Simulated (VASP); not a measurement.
**H2CClF: molecular dynamics**

How do the atoms of H2CClF move at these temperatures? The start is a cell from a database of measured crystal structures.

Program: VASP 6.6.1. Level of theory: PBE; plane waves and PAW (Cl, F, C, H). Results are calculated unless marked as measured.

## 1. Starting point

Symmetry: P2_1, No. 4, monoclinic system. Conventional cell: a = 5.021 Å, b = 4.148 Å, c = 6.768 Å, α = 90.00°, β = 108.21°, γ = 90.00°. Nearest to Cl lie 1 C at 1.79 Å. Nearest to F lie 1 C at 1.37 Å. Nearest to C lie 2 H at 1.08 to 1.10 Å and 1 F at 1.37 Å and 1 Cl at 1.79 Å. Nearest to H lie 1 C at 1.08 Å. H has 1 C at 1.10 Å nearest. Farther neighbours and most contacts between anions are not listed.

Coordinates:

```
Cl F C H
1.0
     5.02060    0.00000    0.00000
     0.00000    4.14770    0.00000
    -2.11432    0.00000    6.42885
Cl F C H
2 2 2 4
Direct
  0.83010 0.50610 0.63390
  0.16990 0.00610 0.36610
  0.73720 0.45750 0.98600
  0.26280 0.95750 0.01400
  0.64940 0.63980 0.80840
  0.35060 0.13980 0.19160
  0.42800 0.60600 0.73500
  0.57200 0.10600 0.26500
  0.70800 0.89110 0.85000
  0.29200 0.39110 0.15000
```

## 2. Relax the host

First cell and atoms are relaxed at a raised cutoff, so that later runs start from this functional's own cell.

Input file INCAR:

```
SYSTEM = H2CClF
PREC = Normal
ENCUT = 520
EDIFF = 1E-05
NELM = 120
ISMEAR = 0
SIGMA = 0.1
LREAL = Auto
ALGO = Fast
GGA = PE
NBANDS = 30
LORBIT = 11
LWAVE = .FALSE.
LCHARG = .FALSE.
KPAR = 4
LASPH = .TRUE.
IBRION = 2
NSW = 40
ISIF = 3
EDIFFG = -0.03
POTIM = 0.4
```

Input file POSCAR:

```
H2CClF
1.0
    5.0206000000      0.0000000000      0.0000000000
    0.0000000000      4.1477000000      0.0000000000
   -2.1143188253      0.0000000000      6.4288463713
Cl F C H
2 2 2 4
Direct
    0.8301000000      0.5061000000      0.6339000000
    0.1699000000      0.0061000000      0.3661000000
    0.7372000000      0.4575000000      0.9860000000
    0.2628000000      0.9575000000      0.0140000000
    0.6494000000      0.6398000000      0.8084000000
    0.3506000000      0.1398000000      0.1916000000
    0.4280000000      0.6060000000      0.7350000000
    0.5720000000      0.1060000000      0.2650000000
    0.7080000000      0.8911000000      0.8500000000
    0.2920000000      0.3911000000      0.1500000000
```

Input file KPOINTS:

```
Automatic mesh
0
Gamma
3 4 3
0 0 0
```

The projector-augmented-wave data sets are Cl, F, C and H (PBE family, release 64).

Command:

```bash
$ mpirun -np 4 vasp_std
```

Output:

```text
[banner, memory and clock lines left out]
running    4 mpi-ranks, on    1 nodes
[...]
LDA part: xc-table for (Slater+PW92), standard interpolation
 POSCAR, INCAR and KPOINTS ok, starting setup
[...]
entering main loop
       N       E                     dE             d eps       ncg     rms          rms(c)
DAV:   1     0.237729717885E+03    0.23773E+03   -0.19573E+04   900   0.118E+03
DAV:   2    -0.287360390461E+02   -0.26647E+03   -0.26021E+03  1140   0.257E+02
DAV:   3    -0.473691578364E+02   -0.18633E+02   -0.18535E+02  1178   0.743E+01
DAV:   4    -0.475722968212E+02   -0.20314E+00   -0.20296E+00  1176   0.887E+00
[...]
RMM:  11    -0.452761014978E+02   -0.20754E-04   -0.36972E-04   915   0.117E-01    0.316E-02
RMM:  12    -0.452761198643E+02   -0.18367E-04   -0.16834E-04   899   0.742E-02    0.124E-02
RMM:  13    -0.452761174561E+02    0.24082E-05   -0.32600E-05   711   0.332E-02
   1 F= -.45276117E+02 E0= -.45276117E+02  d E =-.452761E+02
[... from here on, the cycles between the ionic steps are left out ...]
   2 F= -.45237380E+02 E0= -.45237380E+02  d E =0.387376E-01
   4 F= -.45315323E+02 E0= -.45315323E+02  d E =-.327579E-02
   7 F= -.45335909E+02 E0= -.45335909E+02  d E =-.187163E-01
  10 F= -.45343528E+02 E0= -.45343528E+02  d E =-.483662E-02
  13 F= -.45346668E+02 E0= -.45346668E+02  d E =-.797670E-02
  16 F= -.45359691E+02 E0= -.45359691E+02  d E =-.361406E-02
  19 F= -.45361751E+02 E0= -.45361751E+02  d E =-.154984E-02
  22 F= -.45363418E+02 E0= -.45363418E+02  d E =-.545625E-03
  25 F= -.45363584E+02 E0= -.45363584E+02  d E =-.155445E-03
  28 F= -.45363768E+02 E0= -.45363768E+02  d E =-.183986E-03
  31 F= -.45364499E+02 E0= -.45364499E+02  d E =-.406005E-03
  34 F= -.45364909E+02 E0= -.45364909E+02  d E =-.298520E-03
  37 F= -.45365681E+02 E0= -.45365681E+02  d E =-.107026E-02
  39 F= -.45366264E+02 E0= -.45366264E+02  d E =-.583020E-03
  40 F= -.45366567E+02 E0= -.45366567E+02  d E =-.885952E-03
[...]
opt :   0.6804  next Energy=   -45.366573 (dE=-0.892E-03)
```

Run time: 4.5 min. Hardware: 4 MPI ranks of AMD EPYC 7R43, shared host; peak memory 0.69 GiB.

The logs omit lines about the potential files and the build; timing stands in the text.

OUTCAR, selected parts (step 2):

```text
 k-point     1 :       0.0000    0.0000    0.0000
  band No.  band energies     occupation
    ...
     16      -4.3510      2.00000
     17      -3.2506      2.00000
     18      -3.2155      2.00000
     19      -3.0962      2.00000
     20      -2.7629      2.00000
     21       3.8619      0.00000
     22       4.1480      0.00000
     23       4.3078      0.00000
     24       5.4752      0.00000
     25       5.7014      0.00000
    ...

  Total        0.0197195     -0.1342704      0.0291319      0.0000000      0.0000000     -0.0338013
  in kB        0.2094939     -1.4264442      0.3094874      0.0000000      0.0000000     -0.3590940
  external PRESSURE =      -0.3024876 kB  Pullay stress =       0.0000000 kB

 POSITION                                       TOTAL-FORCE (eV/Angst)
 -----------------------------------------------------------------------------------
      2.92555      2.23369      4.29970         0.002316      0.004258     -0.007055
      0.10882      0.06165      2.46314        -0.002316      0.004258      0.007055
      1.71316      1.98849      6.58229        -0.011773      0.007556      0.001469
      1.32121      4.16053      0.18056         0.011773      0.007556     -0.001469
      1.67037      2.78121      5.43577         0.064347      0.001641      0.008556
      1.36400      0.60917      1.32708        -0.064347      0.001641     -0.008556
      0.69661      2.64903      4.95611        -0.022615      0.023043     -0.003533
      2.33776      0.47699      1.80674         0.022615      0.023043      0.003533
      1.89042      3.81641      5.71579        -0.011969     -0.036499     -0.005963
      1.14395      1.64437      1.04706         0.011969     -0.036499      0.005963
 -----------------------------------------------------------------------------------
    total drift:                                0.000002     -0.011748     -0.000003

  FREE ENERGIE OF THE ION-ELECTRON SYSTEM (eV)
  ---------------------------------------------------
  free  energy   TOTEN  =       -45.3665669903 eV

  energy  without entropy=      -45.3665669903  energy(sigma->0) =      -45.36656699

[... 19 further parts left out ...]
[key lines of the parts left out:]
E-fermi :  -2.0615
```

CONTCAR:

```
H2CClF
   1.00000000000000
     5.1519332820262624    0.0000000000000000    0.0412134180144683
     0.0000000000000000    4.3440803107058263    0.0000000000000000
    -2.1175676751348878    0.0000000000000000    6.7216344532698029
  Cl              F               C               H
     2     2     2     4
Direct
     0.8286900234968838    0.5141907720221376    0.6346003359270765
     0.1713099765031164    0.0141907720221378    0.3653996640729233
     0.7331821776311715    0.4577464005116753    0.9747741509398290
     0.2668178223688282    0.9577464005116754    0.0252258490601706
     0.6549653465535932    0.6402301221290305    0.8046813453180575
     0.3450346534464071    0.1402301221290305    0.1953186546819422
     0.4371741740000318    0.6098015904289336    0.7346566963502493
     0.5628258259999680    0.1098015904289335    0.2653433036497508
     0.7146493709888554    0.8785311149082339    0.8459749412898856
     0.2853506290111451    0.3785311149082337    0.1540250587101149
```

Relaxation path (22 of 40):

| step | energy less that of the first step (eV) | largest force (eV/Å) | pressure (GPa) | volume (Å³) |
| --- | --- | --- | --- | --- |
| 1 | 0.0000 | 0.8958 | 2.19 | 133.87 |
| 3 | -0.0359 | 0.2904 | 0.77 | 135.01 |
| 5 | -0.0411 | 0.1937 | 0.39 | 135.74 |
| 7 | -0.0598 | 0.1661 | 0.49 | 139.21 |
| 8 | -0.0558 | 0.4948 | 0.60 | 144.31 |
| 10 | -0.0674 | 0.1758 | 0.46 | 142.29 |
| 12 | -0.0691 | 0.3837 | 0.34 | 145.02 |
| 14 | -0.0752 | 0.1647 | 0.26 | 145.03 |
| 16 | -0.0836 | 0.1033 | -0.15 | 149.72 |
| 18 | -0.0856 | 0.0908 | 0.04 | 150.77 |
| 20 | -0.0867 | 0.0657 | 0.12 | 150.97 |
| 21 | -0.0868 | 0.0773 | 0.13 | 151.04 |
| 23 | -0.0873 | 0.0435 | -0.02 | 151.34 |
| 25 | -0.0875 | 0.0398 | -0.07 | 151.42 |
| 27 | -0.0879 | 0.0432 | -0.01 | 151.39 |
| 29 | -0.0880 | 0.0614 | -0.01 | 151.38 |
| 31 | -0.0884 | 0.0529 | 0.00 | 151.34 |
| 33 | -0.0885 | 0.0648 | -0.03 | 151.32 |
| 34 | -0.0888 | 0.0525 | -0.02 | 151.28 |
| 36 | -0.0895 | 0.1789 | -0.04 | 151.03 |
| 38 | -0.0897 | 0.1203 | -0.05 | 151.06 |
| 40 | -0.0905 | 0.0649 | -0.03 | 150.81 |

| cell as run | before | after | change |
| --- | --- | --- | --- |
| a (Å) | 5.021 | 5.152 | +2.6 % |
| b (Å) | 4.148 | 4.344 | +4.7 % |
| c (Å) | 6.768 | 7.047 | +4.1 % |
| β (°) | 108.21 | 107.03 | -1.1 % |
| volume (Å³/atom) | 13.39 | 15.08 | +12.7 % |

The atoms that moved most (Å, as changes of fractional coordinates times the final cell):

| atom | dx | dy | dz | length |
| --- | --- | --- | --- | --- |
| F3 | 0.003 | 0.001 | -0.076 | 0.076 |
| F4 | -0.003 | 0.001 | 0.076 | 0.076 |
| H9 | 0.043 | -0.055 | -0.027 | 0.074 |
| H10 | -0.043 | -0.055 | 0.027 | 0.074 |
| H7 | 0.048 | 0.017 | -0.002 | 0.051 |
| H8 | -0.048 | 0.017 | 0.002 | 0.051 |
| C6 | -0.037 | 0.002 | 0.025 | 0.044 |
| C5 | 0.037 | 0.002 | -0.025 | 0.044 |

Final coordinates:

```
Cl F C H
1.0
     5.15193    0.00000    0.04121
     0.00000    4.34408    0.00000
    -2.11757    0.00000    6.72163
Cl F C H
2 2 2 4
Direct
  0.82869 0.51419 0.63460
  0.17131 0.01419 0.36540
  0.73318 0.45775 0.97477
  0.26682 0.95775 0.02523
  0.65497 0.64023 0.80468
  0.34503 0.14023 0.19532
  0.43717 0.60980 0.73466
  0.56283 0.10980 0.26534
  0.71465 0.87853 0.84597
  0.28535 0.37853 0.15403
```

The run used up its steps with a largest force of 0.06 eV/Å at its last finished step, so it is continued.

## 3. Going on with the relaxation

The relaxation goes on from where it stopped.

INCAR: that of step 2 with these lines changed.

```diff
@@ -16,3 +16,3 @@
 LASPH = .TRUE.
-IBRION = 2
+IBRION = 1
 NSW = 40
@@ -20,2 +20,2 @@
 EDIFFG = -0.03
-POTIM = 0.4
+POTIM = 0.3
```

Input file POSCAR:

```
H2CClF
1.0
    5.1519332820      0.0000000000      0.0412134180
    0.0000000000      4.3440803107      0.0000000000
   -2.1175676751      0.0000000000      6.7216344533
Cl F C H
2 2 2 4
Direct
    0.8286900235      0.5141907720      0.6346003359
    0.1713099765      0.0141907720      0.3653996641
    0.7331821776      0.4577464005      0.9747741509
    0.2668178224      0.9577464005      0.0252258491
    0.6549653466      0.6402301221      0.8046813453
    0.3450346534      0.1402301221      0.1953186547
    0.4371741740      0.6098015904      0.7346566964
    0.5628258260      0.1098015904      0.2653433036
    0.7146493710      0.8785311149      0.8459749413
    0.2853506290      0.3785311149      0.1540250587
```

KPOINTS is that of step 2.

Command:

```bash
$ mpirun -np 4 vasp_std
```

Output:

```text
[... set-up lines as in an earlier step ...]
 entering main loop
       N       E                     dE             d eps       ncg     rms          rms(c)
DAV:   1     0.251632605923E+03    0.25163E+03   -0.18968E+04   900   0.116E+03
DAV:   2    -0.261981965553E+02   -0.27783E+03   -0.27124E+03  1134   0.257E+02
DAV:   3    -0.474038207443E+02   -0.21206E+02   -0.21089E+02  1184   0.779E+01
DAV:   4    -0.476523908654E+02   -0.24857E+00   -0.24822E+00  1176   0.961E+00
DAV:   5    -0.476562153790E+02   -0.38245E-02   -0.38241E-02  1178   0.114E+00    0.163E+01
RMM:   6    -0.458199291895E+02    0.18363E+01   -0.22414E+00   900   0.760E+00    0.858E+00
RMM:   7    -0.454075419093E+02    0.41239E+00   -0.10163E+00   900   0.490E+00    0.265E+00
RMM:   8    -0.453991339435E+02    0.84080E-02   -0.12412E-01   900   0.182E+00    0.690E-01
RMM:   9    -0.453996701450E+02   -0.53620E-03   -0.11407E-02   900   0.616E-01    0.175E-01
RMM:  10    -0.453996527908E+02    0.17354E-04   -0.26500E-03   900   0.307E-01    0.505E-02
RMM:  11    -0.453996869548E+02   -0.34164E-04   -0.45388E-04   926   0.123E-01    0.299E-02
RMM:  12    -0.453997086878E+02   -0.21733E-04   -0.15420E-04   866   0.691E-02    0.116E-02
RMM:  13    -0.453997066870E+02    0.20008E-05   -0.31165E-05   723   0.321E-02
   1 F= -.45399707E+02 E0= -.45399707E+02  d E =-.453997E+02
 BRION: g(F)=  0.504E-03 g(S)=  0.246E-03
 bond charge predicted
       N       E                     dE             d eps       ncg     rms          rms(c)
DAV:   1    -0.454004869345E+02   -0.77825E-03   -0.42059E-02  1114   0.131E+00    0.166E-01
RMM:   2    -0.454000592060E+02    0.42773E-03   -0.13309E-03   900   0.214E-01    0.572E-02
RMM:   3    -0.454000189196E+02    0.40286E-04   -0.33967E-04   900   0.983E-02    0.218E-02
RMM:   4    -0.454000155861E+02    0.33336E-05   -0.33459E-05   727   0.342E-02
   2 F= -.45400016E+02 E0= -.45400016E+02  d E =-.308899E-03
[...]
3 F= -.45400261E+02 E0= -.45400261E+02  d E =-.245073E-03
 BRION: g(F)=  0.209E-03 g(S)=  0.144E-03 retain N=  2 mean eig= 0.45
 eig:   0.581  0.312
 bond charge predicted
       N       E                     dE             d eps       ncg     rms          rms(c)
DAV:   1    -0.454013948778E+02   -0.11245E-02   -0.30422E-02   960   0.113E+00    0.204E-01
RMM:   2    -0.454006931725E+02    0.70171E-03   -0.20132E-03   900   0.254E-01    0.568E-02
RMM:   3    -0.454006360006E+02    0.57172E-04   -0.36171E-04   900   0.982E-02    0.274E-02
RMM:   4    -0.454006311397E+02    0.48609E-05   -0.45720E-05   820   0.373E-02
   4 F= -.45400631E+02 E0= -.45400631E+02  d E =-.370481E-03
 BRION: g(F)=  0.109E-03 g(S)=  0.153E-03 retain N=  3 mean eig= 2.12
 eig:   0.163  1.872  4.334
 reached required accuracy - stopping structural energy minimisation
```

The job ended after 41 s (4 MPI ranks; peak memory 0.66 GiB).

OUTCAR, selected parts (step 3):

```text
  LATTYP: Found a simple monoclinic cell.
 ALAT       =     5.1520981248
 B/A-ratio  =     0.8431672312
 C/A-ratio  =     1.3678508491
 COS(beta)  =    -0.2928399124

 Found     15 irreducible k-points:

   dimension x,y,z NGX =    30 NGY =   24 NGZ =   40
   dimension x,y,z NGXF=    60 NGYF=   48 NGZF=   80

   ENCUT  =  520.0 eV  38.22 Ry    6.18 a.u.   9.58  8.08 13.10*2*pi/ulx,y,z

   NELECT =      40.0000    total number of electrons

 E-fermi :  -2.0861

 k-point     1 :       0.0000    0.0000    0.0000
  band No.  band energies     occupation
    ...
     16      -4.3645      2.00000
     17      -3.2689      2.00000
     18      -3.2364      2.00000
     19      -3.1117      2.00000
     20      -2.7808      2.00000
     21       3.8431      0.00000
     22       4.1227      0.00000
     23       4.2777      0.00000
     24       5.4501      0.00000
     25       5.6844      0.00000
    ...

 k-point     2 :       0.3333    0.0000    0.0000
  band No.  band energies     occupation
    ...
     16      -4.3078      2.00000
     17      -3.2387      2.00000
     18      -3.1310      2.00000
     19      -2.8078      2.00000
     20      -2.6559      2.00000
     21       3.5713      0.00000
     22       4.0977      0.00000
     23       4.6265      0.00000
     24       5.3121      0.00000
     25       5.7033      0.00000
    ...

  Total        0.1069766      0.1637456      0.1128922      0.0000000      0.0000000      0.0317380
  in kB        1.1324559      1.7334140      1.1950792      0.0000000      0.0000000      0.3359792
  external PRESSURE =       1.3536497 kB  Pullay stress =       0.0000000 kB

  energy-cutoff  :      520.00
  volume of cell :      151.35
      direct lattice vectors                 reciprocal lattice vectors
     5.157495909  0.000000000  0.040743659     0.193411154  0.000000000  0.060936167
     0.000000000  4.349173565  0.000000000     0.000000000  0.229928741  0.000000000
    -2.120539328  0.000000000  6.730583462    -0.001170816  0.000000000  0.148206652

 POSITION                                       TOTAL-FORCE (eV/Angst)
 -----------------------------------------------------------------------------------
      2.92805      2.23658      4.30490        -0.008539      0.003905      0.008543
      0.10891      0.06200      2.46643         0.008539      0.003905     -0.008543
      1.71373      1.99224      6.58993         0.001449      0.013841     -0.024257
      1.32323      4.16683      0.18139        -0.001449      0.013841      0.024257
      1.67354      2.78371      5.44216         0.013017     -0.013488     -0.003752
      1.36342      0.60912      1.32917        -0.013017     -0.013488      0.003752
      0.69796      2.65381      4.96317         0.011451      0.010936      0.001791
      2.33899      0.47923      1.80816        -0.011451      0.010936     -0.001791
      1.89175      3.81826      5.72253         0.008994     -0.015195     -0.003238
      1.14521      1.64368      1.04879        -0.008994     -0.015195      0.003238
 -----------------------------------------------------------------------------------
    total drift:                                0.000001      0.040691      0.000002

  FREE ENERGIE OF THE ION-ELECTRON SYSTEM (eV)
  ---------------------------------------------------
  free  energy   TOTEN  =       -45.4006311397 eV

  energy  without entropy=      -45.4006311397  energy(sigma->0) =      -45.40063114

 reached required accuracy - stopping structural energy minimisation

 total charge
# of ion       s       p       d       tot
------------------------------------------
    1        1.604   3.518   0.000   5.122
    2        1.604   3.518   0.000   5.122
    3        1.747   4.355   0.000   6.102
    4        1.747   4.355   0.000   6.102
    5        0.836   1.610   0.000   2.445
    6        0.836   1.610   0.000   2.445
    7        0.647   0.047   0.000   0.694
    8        0.647   0.047   0.000   0.694
    9        0.646   0.048   0.000   0.694
   10        0.646   0.048   0.000   0.694
--------------------------------------------------
tot         10.958  19.156   0.000  30.115

[... 3 parts as in an earlier step ...]

[... 7 further parts left out ...]
```

CONTCAR:

```
H2CClF
   1.00000000000000
     5.1574959090407768    0.0000000000000000    0.0407436587769401
     0.0000000000000000    4.3491735645842695    0.0000000000000000
    -2.1205393276094098    0.0000000000000000    6.7305834617373668
  Cl              F               C               H
     2     2     2     4
Direct
     0.8286418783596096    0.5142548762702569    0.6345869140023622
     0.1713581216403904    0.0142548762702570    0.3654130859976379
     0.7330188964750000    0.4580736255985216    0.9746654254816045
     0.2669811035250001    0.9580736255985215    0.0253345745183955
     0.6553050922582847    0.6400550708018712    0.8046049186926080
     0.3446949077417155    0.1400550708018712    0.1953950813073921
     0.4374302433145221    0.6101880946866010    0.7347569066002863
     0.5625697566854778    0.1101880946866010    0.2652430933997137
     0.7145944498323613    0.8779283325427442    0.8459027629964196
     0.2854055501676386    0.3779283325427443    0.1540972370035805
```

The gap is read on the k-mesh alone, so it is an upper bound where the band edges lie off the mesh. The run keeps the 2 symmetry operations of its start, so it cannot find a distortion of lower symmetry.

Step by step:

| step | energy less that of the first step (eV) | largest force (eV/Å) | pressure (GPa) | volume (Å³) |
| --- | --- | --- | --- | --- |
| 1 | 0.0000 | 0.0698 | 0.17 | 150.81 |
| 2 | -0.0003 | 0.0763 | 0.12 | 151.02 |
| 3 | -0.0006 | 0.0405 | 0.14 | 151.10 |
| 4 | -0.0009 | 0.0280 | 0.14 | 151.35 |

| cell as run | before | after | change |
| --- | --- | --- | --- |
| a (Å) | 5.152 | 5.158 | +0.1 % |
| b (Å) | 4.344 | 4.349 | +0.1 % |
| c (Å) | 7.047 | 7.057 | +0.1 % |
| volume (Å³/atom) | 15.08 | 15.13 | +0.4 % |

Final coordinates:

```
Cl F C H
1.0
     5.15750    0.00000    0.04074
     0.00000    4.34917    0.00000
    -2.12054    0.00000    6.73058
Cl F C H
2 2 2 4
Cartesian
  2.9281 2.2366 4.3049
  0.1089 0.0620 2.4664
  1.7137 1.9922 6.5899
  1.3232 4.1668 0.1814
  1.6735 2.7837 5.4422
  1.3634 0.6091 1.3292
  0.6980 2.6538 4.9632
  2.3390 0.4792 1.8082
  1.8917 3.8183 5.7225
  1.1452 1.6437 1.0488
```

A gap read on the k-mesh alone can miss the band edges.

Numbers from this step:

```yaml
electronic_cycles: 24
electrons: 40
free_energy_toten: -45.40 eV
fermi_energy: -2.086 eV
labelled_metallic_from_the_levels_on_this_mesh: no
gap_on_the_k_mesh: 6.209 eV
least_direct_gap_on_the_k_mesh: 6.227 eV
```

The run ended after 4 ionic steps, 0.001 eV below its first step, once forces and stress met EDIFFG = -0.03.

(Continued in part 2 of 3.)

[Lines on the potential files, build, host, timing and source positions are cut from VASP's logs without a mark.]

[Logs are printed without paths, hosts, clocks, repeated set-up lines and the standing remarks that a program may print on its own settings, such as how far it seeks lower states.]

[Hosts, paths, dates, database ids (printed as entryN), source tags and the programs' standing remarks are cut or masked in the printed files.]

[Runs that stopped without an error message from VASP are left out.]
